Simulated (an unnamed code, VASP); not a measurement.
**CaBr2 in two plane-wave programs**

One calculation is typed for both programs; each brings its own data sets and cutoff. How far apart do they land?

Main program and level: unnamed code; plane waves, with VASP 6.6.1 beside it; single point at LDA.

## (1) Starting point

Symmetry: P4_2/mnm, No. 136, tetragonal system. The conventional cell has a = 6.808 Å, b = 6.808 Å, c = 4.380 Å, α = 90.00°, β = 90.00°, γ = 90.00°. Br has 3 Ca at 2.90 to 2.91 Å nearest. Nearest to Ca lie 6 Br at 2.90 to 2.91 Å. Farther neighbours and most contacts between anions are not listed.

As a file:

```xyz
6
Lattice="6.8081 0.0000 0.0000 0.0000 6.8081 0.0000 0.0000 0.0000 4.3799" Properties=species:S:1:pos:R:3 pbc="T T T"
Br    1.3461    5.4620    2.1899
Br    2.0580    2.0580    0.0000
Br    4.7502    4.7502    0.0000
Br    5.4620    1.3461    2.1899
Ca    3.4041    3.4041    2.1899
Ca    0.0000    0.0000    0.0000
```

## (2) VASP: single point, LDA

With cell and atoms fixed, the geometry can't cause a difference; cores, projectors, grids and the points listed under the comparison can.

Lines of VASP's logs that name or quote its potential files are left out.

The input, INCAR:

```
SYSTEM = CaBr2
PREC = Accurate
ENCUT = 400
EDIFF = 1E-07
NELM = 100
ISMEAR = 0
SIGMA = 0.01
LREAL = .FALSE.
ALGO = Normal
GGA = CA
NBANDS = 30
LORBIT = 11
LWAVE = .FALSE.
LCHARG = .FALSE.
KPAR = 4
```

The input, POSCAR:

```
CaBr2
1.0
    6.8081247400      0.0000000000      0.0000000000
    0.0000000000      6.8081247400      0.0000000000
    0.0000000000      0.0000000000      4.3798669300
Br Ca
4 2
Direct
    0.1977190200      0.8022809800      0.5000000000
    0.3022809800      0.3022809800      0.0000000000
    0.6977190200      0.6977190200      0.0000000000
    0.8022809800      0.1977190200      0.5000000000
    0.5000000000      0.5000000000      0.5000000000
    0.0000000000      0.0000000000      0.0000000000
```

The input, KPOINTS:

```
Automatic mesh
0
Gamma
3 3 4
0 0 0
```

The projector-augmented-wave data sets are Br and Ca_sv (PBE family, release 64).

On the command line:

```bash
$ mpirun -np 4 vasp_std
```

Numbers of over 12 decimals in the logs are rounded to 6 here.

Log:

```text
[banner, memory and clock lines left out]
running    4 mpi-ranks, on    1 nodes
 distrk:  each k-point on    1 cores,    4 groups
 distr:  one band on    1 cores,    1 groups

 POSCAR found type information on POSCAR BrCa
 POSCAR found :  2 types and       6 ions
|                                                                             |
|               ----> ADVICE to this user running VASP <----                  |
|                                                                             |
|     You enforced a specific xc type in the INCAR file but a different       |
|     [... a line on the potential file left out ...]
|     I HOPE YOU KNOW WHAT YOU ARE DOING!                                     |
|                                                                             |

 LDA part: xc-table for (Slater(with rela. corr.)+CA(PZ))
 , standard interpolation
 POSCAR, INCAR and KPOINTS ok, starting setup
 FFT: planning ... GRIDC
 FFT: planning ... GRID_SOFT
 FFT: planning ... GRID
 WAVECAR not read
 entering main loop
       N       E                     dE             d eps       ncg     rms          rms(c)
DAV:   1     0.373532234341E+03    0.37353E+03   -0.18698E+04   548   0.115E+03
DAV:   2     0.506169852575E+01   -0.36847E+03   -0.35912E+03   698   0.308E+02
DAV:   3    -0.242906363587E+02   -0.29352E+02   -0.29241E+02   780   0.806E+01
DAV:   4    -0.255197800108E+02   -0.12291E+01   -0.12260E+01   880   0.156E+01
DAV:   5    -0.255645119045E+02   -0.44732E-01   -0.44718E-01   788   0.205E+00    0.595E+00
DAV:   6    -0.253167159868E+02    0.24780E+00   -0.55838E-01   658   0.295E+00    0.346E+00
DAV:   7    -0.252817528826E+02    0.34963E-01   -0.30010E-01   738   0.247E+00    0.781E-01
DAV:   8    -0.252809314375E+02    0.82145E-03   -0.32869E-02   738   0.812E-01    0.132E-01
DAV:   9    -0.252813159580E+02   -0.38452E-03   -0.20446E-03   864   0.187E-01    0.720E-02
DAV:  10    -0.252814020568E+02   -0.86099E-04   -0.18033E-04   730   0.631E-02    0.131E-02
DAV:  11    -0.252814038029E+02   -0.17460E-05   -0.14367E-05   856   0.196E-02    0.723E-03
DAV:  12    -0.252814041224E+02   -0.31957E-06   -0.11351E-06   666   0.488E-03    0.262E-03
DAV:  13    -0.252814041790E+02   -0.56595E-07   -0.45609E-07   576   0.324E-03
   1 F= -.25281404E+02 E0= -.25281404E+02  d E =-.101996E-21
```

Hardware: 4 MPI ranks of AMD EPYC 7R43 (Zen 3), shared host.

OUTCAR, selected parts (step 2):

```text
ion  position               nearest neighbor table
   1  0.198  0.802  0.500-   6 2.90   6 2.90   5 2.91
   2  0.302  0.302  0.000-   5 2.90   5 2.90   6 2.91
   3  0.698  0.698  0.000-   5 2.90   5 2.90   6 2.91
   4  0.802  0.198  0.500-   6 2.90   6 2.90   5 2.91
   5  0.500  0.500  0.500-   2 2.90   3 2.90   2 2.90   3 2.90   1 2.91   4 2.91
   6  0.000  0.000  0.000-   1 2.90   4 2.90   1 2.90   4 2.90   3 2.91   2 2.91

  LATTYP: Found a simple tetragonal cell.
 ALAT       =     6.8081247400
 C/A-ratio  =     0.6433294185

 Subroutine GETGRP returns: Found 16 space group operations
 (whereof  8 operations were pure point group operations)

The static configuration has the point symmetry D_2h.
 The point group associated with its full space group is D_4h.

 Found      9 irreducible k-points:

   k-points           NKPTS =      9   k-points in BZ     NKDIM =      9   number of bands    NBANDS=     30

   dimension x,y,z NGX =    48 NGY =   48 NGZ =   30
   dimension x,y,z NGXF=    96 NGYF=   96 NGZF=   60

   ENCUT  =  400.0 eV  29.40 Ry    5.42 a.u.  11.10 11.10  7.14*2*pi/ulx,y,z

   NELECT =      48.0000    total number of electrons

 k-points in reciprocal lattice and weights: Automatic mesh
   0.00000000  0.00000000  0.00000000       0.028
   0.33333333  0.00000000  0.00000000       0.111
   0.33333333  0.33333333  0.00000000       0.111
   0.00000000  0.00000000  0.25000000       0.056
   0.33333333  0.00000000  0.25000000       0.222
   0.33333333  0.33333333  0.25000000       0.222
   0.00000000  0.00000000  0.50000000       0.028
   0.33333333  0.00000000  0.50000000       0.111
   0.33333333  0.33333333  0.50000000       0.111

 average (electrostatic) potential at core
       1 -64.3970       2 -64.3970       3 -64.3970       4 -64.3970       5 -48.4355
       6 -48.4355

 E-fermi :  -0.6640

 k-point     1 :       0.0000    0.0000    0.0000
  band No.  band energies     occupation
    ...
     20      -2.0219      2.00000
     21      -1.2438      2.00000
     22      -0.9986      2.00000
     23      -0.9986      2.00000
     24      -0.7287      2.00000
     25       3.4317      0.00000
     26       3.4670      0.00000
     27       3.9369      0.00000
     28       4.3870      0.00000
     29       4.4199      0.00000
    ...

 k-point     2 :       0.3333    0.0000    0.0000
  band No.  band energies     occupation
    ...
     20      -1.7838      2.00000
     21      -1.6559      2.00000
     22      -1.4291      2.00000
     23      -1.1100      2.00000
     24      -0.9456      2.00000
     25       3.7319      0.00000
     26       3.8903      0.00000
     27       4.3601      0.00000
     28       4.5701      0.00000
     29       4.6237      0.00000
    ...

 k-point     3 :       0.3333    0.3333    0.0000
  band No.  band energies     occupation
    ...
     20      -1.7282      2.00000
     21      -1.6231      2.00000
     22      -1.5394      2.00000
     23      -1.3269      2.00000
     24      -1.1198      2.00000
     25       3.7290      0.00000
     26       3.9119      0.00000
     27       4.4451      0.00000
     28       4.4618      0.00000
     29       4.6111      0.00000
    ...

  Total       -2.8505604     -2.8505604     -3.2783563      0.0000000      0.0000000      0.0000000
  in kB      -22.4970151    -22.4970151    -25.8732394      0.0000000      0.0000000      0.0000000
  external PRESSURE =     -23.6224232 kB  Pullay stress =       0.0000000 kB

  energy-cutoff  :      400.00
  volume of cell :      203.01
      direct lattice vectors                 reciprocal lattice vectors
     6.808124740  0.000000000  0.000000000     0.146883325  0.000000000  0.000000000
     0.000000000  6.808124740  0.000000000     0.000000000  0.146883325  0.000000000
     0.000000000  0.000000000  4.379866930     0.000000000  0.000000000  0.228317439

 POSITION                                       TOTAL-FORCE (eV/Angst)
 -----------------------------------------------------------------------------------
      1.34610      5.46203      2.18993        -0.051673      0.051673      0.000000
      2.05797      2.05797      0.00000         0.051673      0.051673      0.000000
      4.75016      4.75016      0.00000        -0.051673     -0.051673     -0.000000
      5.46203      1.34610      2.18993         0.051673     -0.051673     -0.000000
      3.40406      3.40406      2.18993         0.000000      0.000000      0.000000
      0.00000      0.00000      0.00000         0.000000      0.000000      0.000000
 -----------------------------------------------------------------------------------
    total drift:                                0.000000     -0.000000      0.000000

  FREE ENERGIE OF THE ION-ELECTRON SYSTEM (eV)
  ---------------------------------------------------
  free  energy   TOTEN  =       -25.2814041790 eV

  energy  without entropy=      -25.2814041790  energy(sigma->0) =      -25.28140418

 total charge
# of ion       s       p       d       tot
------------------------------------------
    1        1.593   3.267   0.004   4.864
    2        1.593   3.267   0.004   4.864
    3        1.593   3.267   0.004   4.864
    4        1.593   3.267   0.004   4.864
    5        2.027   5.840   0.216   8.083
    6        2.027   5.840   0.216   8.083
--------------------------------------------------
tot         10.427  24.747   0.447  35.620

[... 3 further parts left out ...]
```

The run ends at a pressure of -2.36 GPa, with forces up to 0.073 eV/Å.

## (3) the unnamed code: single point, LDA

The unnamed code runs on its default PAW (the set named soft_2) files.

The same cell, functional (in two slightly different forms), mesh and smearing now go to the unnamed code, which takes its cutoff from its data sets.

The input, input.yaml:

```yaml
crystal:
  lattice:
    - [6.80812474, 0.0, 0.0]
    - [0.0, 6.80812474, 0.0]
    - [0.0, 0.0, 4.37986693]
  atoms:
    - { symbol: Br, position: [0.19771902, 0.80228098, 0.5] }
    - { symbol: Br, position: [0.30228098, 0.30228098, 0.0] }
    - { symbol: Br, position: [0.69771902, 0.69771902, 0.0] }
    - { symbol: Br, position: [0.80228098, 0.19771902, 0.5] }
    - { symbol: Ca, position: [0.5, 0.5, 0.5] }
    - { symbol: Ca, position: [0.0, 0.0, 0.0] }
hamiltonian:
  xc: lda
  pseudopotentials: { kind: paw }
kpoints:
  mp_grid: { grid: [3, 3, 4] }
scf:
  occupations: { method: gaussian, width: 0.01 }
  n_extra_bands: 5
output:
  forces: true
  stress: true
  eigenvalues: true
```

On the command line:

```bash
$ dft run input.yaml --threads 4 --pin off --max-ram 9216MiB --backend cpu --events-out ev --progress --plain --runs-dir out
```

Log:

```text
scf.n_extra_bands = 5 over 24 filled bands (N_el = 48.0): the run solves 29 bands
Engine: dft, aarch64-unknown-linux-gnu
Pseudopotentials: kind: paw
Pseudopotential: Br, paw, valence charge 7, recommended cutoff 420 eV (normal), Br.paw
Pseudopotential: Ca, paw, valence charge 10, recommended cutoff 420 eV (normal), Ca.paw
Functional definition: SPW92
  exchange = slater_x
  correlation = pw_c
Crystal: 6 atoms, lattice volume = 203.009 Å³
Basis set: ecut = 420 eV, 4011 PW (Γ)
Bands: 29, of which v1, the nominal top of the filled ones, is band 24 counted from 1 (23 counted from 0)
Symmetry: 16 space group operations
Space group: P42/mnm (ITA 136), of the structure as read, at distance tolerance 5.9e-5 Å
k-points: 9 of 36
Non-local potential: Br, projectors of the file, l = 0: 2, l = 1: 2, l = 2: 2
Non-local potential: Ca, projectors of the file, l = 0: 3, l = 1: 2, l = 2: 2
PAW form: soft (Blöchl's): semilocal exchange-correlation on the pseudo side does not see the compensation charge
PAW frozen core: Br, regenerated for the run's functional, and the local potential with it (the file was generated under x = pbe(κ = 0.804, μ = 0.219515), c = pbe(β = 0.066725))
PAW frozen core: Ca, regenerated for the run's functional, and the local potential with it (the file was generated under x = pbe(κ = 0.804, μ = 0.219515), c = pbe(β = 0.066725))
PAW one-centre angular grid: Br, 110 points (default); XC on 64 Gauss nodes
PAW one-centre angular grid: Ca, 110 points (default); XC on 64 Gauss nodes
Initial density: superposition of atomic densities (neutral atoms: chi_scale 0, normalization atom), corrected by the library's trained network
Initial wavefunctions: pseudopotential atomic-orbital guess
Functional: x = slater, c = lda
SCF iter   1: F=—  HF=-14332.744684 eV  |F-HF|=—  |Δ(HF+E_count)|=         —  Δρ=4.12e-3  dr2=2.25e-2  ethr=1.77e-3  ⟨swp⟩=11.2  Hψ=1563  notcnv=0
preconditioner: auto → Resta (q_TF=auto, 2.145 Å⁻¹)  ε∞=3.5  [insulator: Δε(μ)=4.117 eV  Ē_g=9.360 eV  σ=0.010 eV  W_gap=1.00  n_scr=38 (ndim 8)  ℏωp=14.7 eV  f_vac=0.068  D(μ)=0.00/eV (n_scr^D=0)  ε∞_Penn≈3.5]
SCF iter   2: F=—  HF=-14332.742712 eV  |F-HF|=—  |Δ(HF+E_count)|=   1.97e-3  Δρ=2.34e-3  dr2=8.79e-3  ethr=4.70e-5  ⟨swp⟩=3.2  Hψ=499  notcnv=0  defer=7
SCF iter   3: F=—  HF=-14332.741295 eV  |F-HF|=—  |Δ(HF+E_count)|=   1.42e-3  Δρ=3.97e-4  dr2=4.46e-4  ethr=1.83e-5  ⟨swp⟩=2.2  Hψ=402  notcnv=0  defer=7
SCF iter   4: F=—  HF=-14332.741181 eV  |F-HF|=—  |Δ(HF+E_count)|=   1.14e-4  Δρ=1.41e-4  dr2=4.73e-5  ethr=9.30e-7  ⟨swp⟩=2.0  Hψ=400  notcnv=0  defer=7
SCF iter   5: F=—  HF=-14332.741188 eV  |F-HF|=—  |Δ(HF+E_count)|=   6.81e-6  Δρ=2.59e-5  dr2=2.24e-6  ethr=9.85e-8  ⟨swp⟩=2.1  Hψ=396  notcnv=0  defer=7
SCF iter   6: F=—  HF=-14332.741189 eV  |F-HF|=—  |Δ(HF+E_count)|=   1.11e-6  Δρ=5.14e-6  dr2=1.03e-7  ethr=4.67e-9  ⟨swp⟩=2.0  Hψ=362  notcnv=0  defer=7
SCF iter   7: F=-14332.741189 eV  HF=-14332.741189 eV  |F-HF|=3.27e-11  |Δ(HF+E_count)|=   6.29e-8  Δρ=9.79e-7  dr2=3.80e-9  ethr=2.08e-10  ⟨swp⟩=8.7  Hψ=1096  notcnv=0
SCF 1 converged in 7 iterations: F = -14332.741189 eV  dr2 = 3.80e-9
  greatest PAW one-centre occupation: 0.996 electrons in one spin orbital (limit 2), on the Ca atom at site 5 (counted from 0), in its partial waves of l = 0
SCF converged after 7 iterations
Free energy (F): -14332.741189 eV
Harris-Foulkes:  -14332.741189 eV  (|F-HF|=3.27e-11)
Internal energy: -14332.741189 eV  (E = F + TS)
E sigma→0 (E₀):  -14332.741189 eV
Fermi energy:    3.823841 eV
--- Per-component energies (eV) ---
  E_band       = -451.935712
  E_kinetic    = 1089.680660
  E_local      = -2834.638946  (includes V_loc(G=0)·N_el)
  E_nonlocal   = 420.542468
  E_hartree    = 906.710707
  E_xc         = -1316.567615
  E_vxc        = -760.890896  (∫ρ·V_xc dr)
  E_paw        = -10274.871426  (= ΣΔE_a)
  E_vpaw       = -180.052286  (= ΣTr[D̂ρ^β])
  E_aug_tail   = -0.000010  (compensation charges beyond the density's cutoff)
  E_ewald      = -2324.989404
  E_core_change = 1.392377  (= ΣΔE_core)
  E_smearing   = -0.000000  (= −TS)
  E_closure    = 0.000000  (closes the sum)
  Σ components = -14332.741189   (vs F -14332.741189, Δ=0.00e0)
--- Forces (eV/Å), atoms counted from 1 ---
  atom   1  Br    -0.05655323     0.05655323     0.00000000
  atom   2  Br     0.05655323     0.05655323     0.00000000
  atom   3  Br    -0.05655323    -0.05655323     0.00000000
  atom   4  Br     0.05655323    -0.05655323     0.00000000
  atom   5  Ca     0.00000000     0.00000000     0.00000000
  atom   6  Ca     0.00000000    -0.00000000     0.00000000
  max |Σ_I F_I| component: 6.94e-18 eV/Å
--- Stress (GPa, compression-positive) ---
       -2.318436       0.000000       0.000000
        0.000000      -2.318436       0.000000
        0.000000       0.000000      -2.686825
  P = ⅓ Tr σ = -2.4412 GPa (-24.412 kbar)
--- Band table (eV; the first three rows and the last of 9) ---
  k-point 0: bands = [... 20 lower, 1.2341, 1.4795, 1.4795, 1.7504, 5.8973, 5.9605, 6.4296, 6.8800, ... 1 higher]
  k-point 1: bands = [... 20 lower, 0.5428, 1.2241, 1.2241, 1.4996, 6.5980, 6.7637, 6.7769, 6.8592, ... 1 higher]
  k-point 2: bands = [... 20 lower, 0.8124, 0.8124, 0.9879, 0.9879, 6.9992, 6.9992, 7.0738, 7.0738, ... 1 higher]
  k-point 8: bands = [... 20 lower, 1.0833, 1.1168, 1.2072, 1.2667, 6.4480, 6.7075, 6.8162, 7.3192, ... 1 higher]
```

It took 1.4 s on 4 threads of Arm Neoverse V2, shared host; peak memory 0.44 GiB.

The run ends at a pressure of -2.44 GPa, with forces up to 0.080 eV/Å.

## (4) Comparison

Known differences besides the potentials themselves: the two LDA forms differ slightly; the cutoff is 420 eV in the unnamed code and 400 eV in VASP; the unnamed code makes its cores anew for this functional, VASP keeps those of its PBE data sets; VASP's log shows a relativistic correction to its local exchange, the unnamed code's none. Total energies have different zeros and are not compared.

Both answers:

```
              quantity  unnamed  VASP  difference
        pressure (GPa)   -2.44  -2.36       -0.08
gap on the k mesh (eV)   4.147  4.160      -0.014
```

Forces (eV/Å; atoms numbered as in POSCAR):

```
atom        unnamed x, y, z           VASP x, y, z
 Br1   -0.057, 0.057, 0.000   -0.052, 0.052, 0.000
 Br2    0.057, 0.057, 0.000    0.052, 0.052, 0.000
 Br3  -0.057, -0.057, 0.000  -0.052, -0.052, 0.000
 Br4   0.057, -0.057, 0.000   0.052, -0.052, 0.000
 Ca5    0.000, 0.000, 0.000    0.000, 0.000, 0.000
 Ca6    0.000, 0.000, 0.000    0.000, 0.000, 0.000
```

The forces differ by 3.2 meV/Å r.m.s., which is 9.4 % of the r.m.s. force of 0.03 eV/Å (both taken over all components). A gap on the mesh is an upper bound, since the band edges may lie between its points. The unnamed code's pressure holds a Pulay correction of 0.02 GPa; VASP's holds none.

## (5) Other set-ups

Further runs change the set-up of one program: the unnamed code's method, potentials or start, or VASP's data sets, cutoff or form of LDA. The table gives the unnamed code less VASP for each quantity, since a change that brings one quantity closer may part another.

```
                              run  r.m.s. force difference (meV/Å)  pressure (GPa)  gap on the k mesh (eV)
                         as above                              3.2          -0.079                  -0.014
The unnamed code's all-electron LAPW method                              3.4          -0.081                  -0.014
```

The further unnamed-code run took 6.5 s on 4 threads of Arm Neoverse V2, shared host.

## (6) Summary of results

- r.m.s. force difference (single point, LDA): 3.2 meV/Å

The r.m.s. force difference is 3.2 meV/Å (single point, LDA), within the 12 meV/Å picked in this series as the mark of a large difference. For single point, LDA, no further run moves any of the tabulated differences by more than a quarter of its size. Such differences can come from data sets, numerical settings and the points named under the comparisons, not from the functional's error against experiment.

[Lines on the potential files, build, host, timing and source positions are cut from VASP's logs without a mark.]

[Logs are printed without paths, hosts, clocks, repeated set-up lines and the standing remarks that a program may print on its own settings, such as how far it seeks lower states.]

[Hosts, paths, dates, database ids (printed as entryN), source tags and the programs' standing remarks are cut or masked in the printed files.]
